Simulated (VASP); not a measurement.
MnAu, 2 atoms in the cell. It takes space group Pm-3m (No. 221, cubic). Conventional cell: a = 3.208 Å, b = 3.208 Å, c = 3.208 Å, α = 90.00°, β = 90.00°, γ = 90.00°. Au (site symmetry m-3m) has 8 Mn at 2.78 Å as nearest neighbours. Mn (site symmetry m-3m) is surrounded by 8 Au at 2.78 Å. The cell comes from a database or a generator and needn't be the stable form of this composition.

```yaml
Program: VASP 6.6.1
Task: single point
Functional: PBE
Potentials_or_basis: VASP PAW PBE potentials, release 64 (Au, Mn)
Cutoff: 500 eV
k_mesh: 8 × 8 × 8
Occupations: gaussian, width 0.02 eV
Spin: collinear spin, ferromagnetic start
Starting_moments: "[0.0, 4.0] μB"
Further_INCAR_settings: ALGO = Fast; EDIFF = 1e-06
```

Potentials or basis: VASP PAW PBE potentials, release 64 (Au, Mn).

The run is started by

```sh
$ cat potpaw_PBE.64/Au/POTCAR potpaw_PBE.64/Mn/POTCAR > POTCAR
$ mpirun -np 1 vasp_std > vasp.out
```

Hardware: 1 thread of Intel(R) Xeon(R) Platinum 8488C (Sapphire Rapids), on a shared host.

Estimate the wall time of this run.

Wall time 20 s on 1 thread of Intel(R) Xeon(R) Platinum 8488C (Sapphire Rapids), on a shared host, peak memory 0.16 GiB. Counts: scf iterations 17, k points 35.
